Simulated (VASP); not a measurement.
# AgPdI3O9 (P1) in VASP: single point with PBEsol

Aim: the single point of AgPdI3O9 with PBEsol.

All numbers are computed with VASP 6.6.1; they aren't measurements. Logs are shortened: lines on timing, memory, paths and dates and some standing lists are left out, and cuts for length are marked.

### 1 The cell of the first run

The typed cell holds 28 atoms: a = 7.623 Å, b = 8.361 Å, c = 8.963 Å, α = 62.87°, β = 76.42°, γ = 82.23°.

### 2 Single point, PBEsol

INCAR reads:

```
  ALGO = Normal
  EDIFF = 1E-6
  ENCUT = 520
  GGA = PS
  ISIF = 2
  ISMEAR = -1
  LASPH = T
  LCHARG = T
  LELF = T
  LREAL = Auto
  LVHAR = T
  LWAVE = F
  NBANDS = 116
  NELM = 100
  PREC = Accurate
  SIGMA = 0.05
```

KPOINTS reads:

```
k-points
0
Gamma
  2 2 2
```

POSCAR reads:

```
AgPdI3O9
1.0
    7.6228390000      0.0000000000      0.0000000000
    1.1307360000      8.2838060000      0.0000000000
    2.1042270000      3.8383760000      7.8216260000
Ag Pd I O
2 2 6 18
Direct
    0.2818327316      0.2144240175      0.1732120661
    0.5735621767      0.8745737695      0.8531474146
    0.0046306250     -0.0344072622      0.5139212742
   -0.0063084327     -0.0075713481     -0.0092436023
    0.2506989735      0.2128635484      0.5711216568
    0.7647246033      0.7675316895      0.4015021940
    0.3116319809      0.6361888358      0.7698399284
    0.7485065007      0.3366522790      0.2638453948
    0.7109087419      0.2649473496      0.7796077184
    0.3061401284      0.7558620017      0.2114138416
    0.0814345758      0.2011949843      0.4481165425
    0.9358728946      0.7291945147      0.5329582366
    0.0738452384      0.2231974126      0.7637542373
    0.9411786896      0.7702006461      0.2007638821
    0.2992872079      0.4470858744      0.4752080961
    0.7379300207      0.5238903820      0.4963801644
    0.1647995887      0.8555953407      0.6803956108
    0.8563856212      0.0836793264      0.3165965747
    0.2862525442      0.5293211076     -0.0104453984
    0.8240447033      0.4264939193      1.0394258176
    0.5164269120      0.7627804363      0.7113098990
    0.5160999084      0.2484352552      0.2939030836
    0.7322700512      0.0554170754      0.9838107831
    0.2447142704      0.9032228642     -0.0114170634
    0.6596137614      0.1505885844      0.6591468321
    0.3710830231      0.9315696879      0.2532210055
    0.4815767378      0.3507590344      0.8520478990
    0.5287230490      0.6923444629      0.1269684846
```

Potentials or basis: VASP PAW PBE potentials, release 64 (Ag, Pd, I, O).

Command:

```console
cat potpaw_PBE.64/Ag/POTCAR potpaw_PBE.64/Pd/POTCAR potpaw_PBE.64/I/POTCAR potpaw_PBE.64/O/POTCAR > POTCAR
mpirun -np 1 vasp_std > vasp.out
```

OUTCAR:

```text
EDIFF = 1E-6
   ENCUT = 520
   GGA = PS
   ISIF = 2
   ISMEAR = -1
   LASPH = T
   LREAL = Auto
   NELM = 100
   PREC = Accurate

 ion  position               nearest neighbor table
   1  0.282  0.214  0.173-  26 2.19  19 2.38  22 2.40  11 2.54  27 2.71   3 3.24   5 3.51
   2  0.574  0.875  0.853-  21 2.03  28 2.19  25 2.23  24 2.55  10 3.17   9 3.29   7 3.41
   3  0.005  0.966  0.514-  11 1.91  17 1.97  12 2.03  18 2.10   6 3.21   1 3.24   5 3.24
   4  0.994  0.992  0.991-  14 1.95  24 1.96  23 2.00  13 2.10   9 3.17  10 3.30   6 3.42
   5  0.251  0.213  0.571-  15 1.80  11 1.92  13 1.95  22 2.74   3 3.24   1 3.51
   6  0.765  0.768  0.402-  16 1.83  12 1.86  14 1.97  18 2.54   3 3.21   4 3.42
   7  0.312  0.636  0.770-  19 1.73  21 1.84  17 1.95  27 2.43   2 3.41
   8  0.749  0.337  0.264-  20 1.77  22 1.92  18 2.04
   9  0.711  0.265  0.780-  25 1.86  27 1.88  23 1.89  16 2.46  13 2.72   4 3.17   2 3.29
  10  0.306  0.756  0.211-  28 1.80  26 1.82  24 1.94  15 2.58   2 3.17   4 3.30
  11  0.081  0.201  0.448-   3 1.91   5 1.92   1 2.54
  12  0.936  0.729  0.533-   6 1.86   3 2.03
  13  0.074  0.223  0.764-   5 1.95   4 2.10   9 2.72
  14  0.941  0.770  0.201-   4 1.95   6 1.97
  15  0.299  0.447  0.475-   5 1.80  10 2.58
  16  0.738  0.524  0.496-   6 1.83   9 2.46
  17  0.165  0.856  0.680-   7 1.95   3 1.97
  18  0.856  0.084  0.317-   8 2.04   3 2.10   6 2.54
  19  0.286  0.529  0.990-   7 1.73   1 2.38
  20  0.824  0.426  0.039-   8 1.77
  21  0.516  0.763  0.711-   7 1.84   2 2.03
  22  0.516  0.248  0.294-   8 1.92   1 2.40   5 2.74
  23  0.732  0.055  0.984-   9 1.89   4 2.00
  24  0.245  0.903  0.989-  10 1.94   4 1.96   2 2.55
  25  0.660  0.151  0.659-   9 1.86   2 2.23
  26  0.371  0.932  0.253-  10 1.82   1 2.19
  27  0.482  0.351  0.852-   9 1.88   7 2.43   1 2.71
  28  0.529  0.692  0.127-  10 1.80   2 2.19

  LATTYP: Found a triclinic cell.
 ALAT       =    24.4122125704
 B/A-ratio  =     0.6704110107
 C/A-ratio  =     1.3153599934
 COS(alpha) =     0.0036478149
 COS(beta)  =     0.5916044760
 COS(gamma) =     0.8074613667

  Lattice vectors:

 A1 = (  10.8799790000, -20.4059880000,  -7.8216260000)
 A2 = (  14.1149420000,  -8.2838060000,   0.0000000000)
 A3 = ( -14.0927650000, -24.2443640000, -15.6432520000)

Analysis of symmetry for initial positions (statically):
=====================================================================
 Subroutine PRICEL returns:
 Original cell was already a primitive cell.

 Routine SETGRP: Setting up the symmetry group for a
 triclinic supercell.

 Subroutine GETGRP returns: Found  1 space group operations
 (whereof  1 operations were pure point group operations)
[... 157 lines left out ...]
   ISIF   =      2    stress and relaxation
   ISYM   =      2    0-nonsym 1-usesym 2-fastsym
   POTIM  = 0.5000    time-step for ionic-motion
   TEBEG  =    0.0;   TEEND  =   0.0 temperature during run
   PSTRESS=    0.0 pullay stress
   NELECT =     192.0000    total number of electrons
   NUPDOWN=      -1.0000    fix difference up-down
   EMIN   =  10.00;   EMAX   =-10.00  energy-range for DOS
   EFERMI =   0.00;   METHOD = LEGACY
   ISMEAR =    -1;   SIGMA  =   0.05  broadening in eV -4-tet -1-fermi 0-gaus
   EFERMI_NEDOS =   21; number of points for ismear=-14 and -15
   IALGO  =     38    algorithm
   IMIX   =      4    mixing-type and parameters
     AMIX     =   0.40;   BMIX     =  1.00
     AMIX_MAG =   1.60;   BMIX_MAG =  1.00
  volume/ion in A,a.u.               =      17.64       119.04
  Fermi-wavevector in a.u.,A,eV,Ry     =   1.194797  2.257838 19.422848  1.427539
  Thomas-Fermi vector in A             =   2.330778
   LORBIT       =      0    0 simple, 1 ext, 2 COOP (PROOUT), +10 PAW based schemes
   GGA     = PS    functional components
   LHFCALC =     F    Hartree Fock is set to
   AEXX    =    0.0000 exact exchange contribution
   IVDW    =     0    specifies the selected vdW correction
   LEPSILON=     F    determine dielectric tensor
   LRPA    =     F    only Hartree local field effects (RPA)
 non-spin polarized calculation
  energy-cutoff  :      520.00
  volume of cell :      493.91
 maximum number of plane-waves:     13338
 NGX is ok and might be reduce to    60
   NGX = 29   NGY = 31   NGZ = 33

 number of electron     192.0000000 magnetization

 Free energy of the ion-electron system (eV)
  ---------------------------------------------------
  ext. energy  EPLUGINS =         0.00000000
  ---------------------------------------------------
  free energy    TOTEN  =      -129.15458498 eV

  energy without entropy =     -129.15457525  energy(sigma->0) =     -129.15458011

 E-fermi :   3.5879     XC(G=0):  -9.2934

 val. band max:        3.0008480335   @ k =   0.0000   0.0000   0.5000
 cond. band min:       4.1490244070   @ k =   0.5000   0.0000  -0.0000
 fundamental gap:      1.1481763735
 Fermi energy:         3.5878505965

 k-point     1 :       0.0000    0.0000    0.0000
  band No.  band energies     occupation
      1     -18.2060      2.00000
      2     -18.0061      2.00000
      3     -17.8777      2.00000
      4     -17.7709      2.00000
      5     -17.4276      2.00000
      6     -17.2735      2.00000
[... 877 lines left out ...]
    107       6.1344      0.00000
    108       6.2254      0.00000
 [bands above 108 left out]

------------------------ aborting loop because EDIFF is reached ----------------------------------------

  FORCE on cell =-STRESS in cart. coord.  units (eV):
  Direction    XX          YY          ZZ          XY          YZ          ZX
  --------------------------------------------------------------------------------------
  -------------------------------------------------------------------------------------
  Total       -8.1235701     -5.5860652     -3.6296084      2.3926887      2.7998450      0.5575846
  in kB      -26.3520134    -18.1206123    -11.7740706      7.7616323      9.0824049      1.8087462
  external PRESSURE =     -18.7488987 kB  Pullay stress =       0.0000000 kB

 VOLUME and BASIS-vectors are now :
 -----------------------------------------------------------------------------
  energy-cutoff  :      520.00
  volume of cell :      493.91
      direct lattice vectors                 reciprocal lattice vectors
     7.622839000  0.000000000  0.000000000     0.131184720 -0.017906659 -0.026504712
     1.130736000  8.283806000  0.000000000     0.000000000  0.120717458 -0.059240750
     2.104227000  3.838376000  7.821626000     0.000000000  0.000000000  0.127850654

 POSITION                                       TOTAL-FORCE (eV/Angst)
 -----------------------------------------------------------------------------------
      2.75530      2.44110      1.35480         0.323659      0.171561     -0.516546
      7.15630     10.51950      6.67300         0.985794      0.955141      0.297471
      2.20854      9.97141      4.01970        -1.470444     -1.838300     -1.225633
     10.78170     12.02398      7.74933         0.446798      0.029679     -1.057384
      3.35350      3.95550      4.46710         0.059656      0.228925      1.455535
      7.54210      7.89920      3.14040         0.747466     -0.841251     -0.583672
[... 20 lines left out ...]
      5.86050      6.17610      6.66440         0.959319     -1.297547     -0.346743
      5.08040      6.22260      0.99310         0.416089     -0.383448      0.272236
 -----------------------------------------------------------------------------------
    total drift:                               -0.012004      0.018196      0.013256

  FREE ENERGIE OF THE ION-ELECTRON SYSTEM (eV)
  ---------------------------------------------------
  free  energy   TOTEN  =      -129.1545849764 eV

  energy  without entropy=     -129.1545752525  energy(sigma->0) =     -129.15458011
```

Run time: 20 min. Hardware: 1 thread of Intel Xeon Platinum 8259CL at 2.50GHz (Skylake/Cascade Lake), shared host; peak memory 0.75 GiB.

Results:

```yaml
Free_energy: -129.1546 eV
Pressure: -1.9 GPa
Largest_force: 4.031 eV/Å
Band_gap_on_the_k_mesh: 1.15 eV (least direct gap 1.23 eV)
```

Forces on the atoms (eV/Å):
```
Ag   0.324  0.172 -0.517
Ag   0.986  0.955  0.297
Pd  -1.470 -1.838 -1.226
Pd   0.447  0.030 -1.057
I    0.060  0.229  1.456
I    0.747 -0.841 -0.584
I   -0.483 -0.736 -3.934
I   -2.157 -2.611  0.850
I   -0.839  0.797  0.196
I   -0.835  0.418 -0.522
O    0.895  1.524 -0.159
O    0.040  0.922  0.063
O    0.330 -1.012 -0.391
O   -1.021  0.520  1.323
O   -0.360 -0.037  0.092
O   -0.436  0.406 -0.616
O    0.622  0.445  0.880
O    0.683  1.113  0.699
O   -0.448  0.834  3.599
O    0.127  0.097 -0.317
O   -0.584 -1.231 -1.089
O    1.432  0.916  0.135
O   -0.409  0.203 -0.458
O    0.886 -0.011  0.682
O    0.137  0.535  0.339
O   -0.047 -0.118  0.332
O    0.959 -1.298 -0.347
O    0.416 -0.383  0.272
```

Stress tensor (GPa, compression positive):
```
-2.64  0.78  0.18
 0.78 -1.81  0.91
 0.18  0.91 -1.18
```

Levels at points of the mesh, in eV from the valence-band top:
```
           k point  band 92  band 93  band 94  band 95  band 96  band 97  band 98  band 99  band 100  band 101
(0.00, 0.00, 0.00)    -0.45    -0.34    -0.27    -0.23    -0.01     1.33     1.47     1.76      1.94      2.02
(0.50, 0.00, 0.00)    -0.48    -0.32    -0.25    -0.18    -0.09     1.15     1.38     1.79      2.02      2.08
(0.00, 0.50, 0.00)    -0.48    -0.36    -0.24    -0.21    -0.04     1.33     1.50     1.65      1.97      2.11
(0.50, 0.50, 0.00)    -0.39    -0.34    -0.22    -0.17    -0.09     1.26     1.33     1.64      1.85      2.09
(0.00, 0.00, 0.50)    -0.45    -0.36    -0.30    -0.28     0.00     1.33     1.50     1.60      1.84      2.12
(0.50, 0.00, 0.50)    -0.43    -0.37    -0.26    -0.21    -0.07     1.15     1.33     1.54      2.02      2.12
(0.00, 0.50, 0.50)    -0.45    -0.39    -0.37    -0.30    -0.02     1.41     1.48     1.74      1.91      2.06
(0.50, 0.50, 0.50)    -0.43    -0.38    -0.31    -0.21    -0.10     1.32     1.36     1.64      1.91      2.06
```

Caveat: the k points lie up to 0.42 Å⁻¹ apart; the atoms stand as in a frame of molecular dynamics; the PAW data sets were made with another functional, which shifts forces and pressure a little; spin-orbit coupling is left out, which moves the levels of the heavy elements.
